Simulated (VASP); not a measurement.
Write an ASE script for VASP 6.6.1 that does the following.

| Property | Result |
| --- | --- |
| Task | single point |
| Functional | LDA |
| Potentials or basis | VASP PAW LDA potentials, release 64 (Ti_pv, C, Nb_pv) |
| Cutoff | 520 eV |
| k mesh | 10 × 10 × 10 |
| Occupations | gaussian, width 0.02 eV |
| Spin | no spin polarisation |
| Further INCAR settings | ALGO = Normal; EDIFF = 1.00e-07 |

The system is TiNbC2.

```
Ti C Nb
1.0
     1.56522    0.90368    5.09669
    -1.56522    0.90368    5.09669
     0.00000   -1.80736    5.09669
Ti C Nb
1 2 1
Cartesian
  0.0000 0.0000 7.6450
  0.0000 0.0000 3.7853
  0.0000 0.0000 11.5047
  0.0000 0.0000 0.0000
```

The cell comes from a database or a generator and needn't be the stable form of this composition.

One way to write it, as run:

run.py

```python
from ase.calculators.vasp import Vasp
from ase.dft.bandgap import bandgap
from ase.spacegroup import crystal

atoms = crystal(
    ['Nb', 'Ti', 'C'],
    basis=[[0.0, 0.0, 0.0], [0.6666666667, 0.3333333333, 0.8333333333], [0.3333333333, 0.6666666667, 0.9142354667]],
    spacegroup=166,
    setting=1,
    cellpar=[3.13043573, 3.13043573, 15.29008393, 90.0, 90.0, 120.0],
    primitive_cell=True,
)
calc = Vasp(
    directory='calc',
    xc='lda',
    pp='LDA',
    setups='materialsproject',
    prec='Accurate',
    encut=520,
    ediff=1e-07,
    ismear=0,
    sigma=0.02,
    lreal=False,
    lasph=True,
    nelm=60,
    algo='Normal',
    isif=2,
    lwave=False,
    lcharg=False,
    kpts=[10, 10, 10],
    gamma=True,
)
atoms.calc = calc

print('energy (eV):', atoms.get_potential_energy())
print('free energy (eV):', atoms.get_potential_energy(force_consistent=True))
print('forces (eV/A):')
print(atoms.get_forces())
print('stress (eV/A^3, Voigt):', atoms.get_stress())
print('Fermi level (eV):', calc.get_fermi_level())
gap, top, bottom = bandgap(calc)
print('band gap (eV):', gap, 'from (spin, k, band)', top, 'to', bottom)
```

Potentials or basis: VASP PAW LDA potentials, release 64 (Ti_pv, C, Nb_pv).

Run with:

```bash
$ python run.py
```

Results of the run:

* Pressure: -11.4 GPa
* Largest force: 0.008 eV/Å
* Band gap on the k mesh: none (metal or under the smearing width)

Wall time 2.1 min on 1 thread of AMD EPYC 9R45 96-Core Processor (Zen 5), on a shared host, peak memory 0.25 GiB.
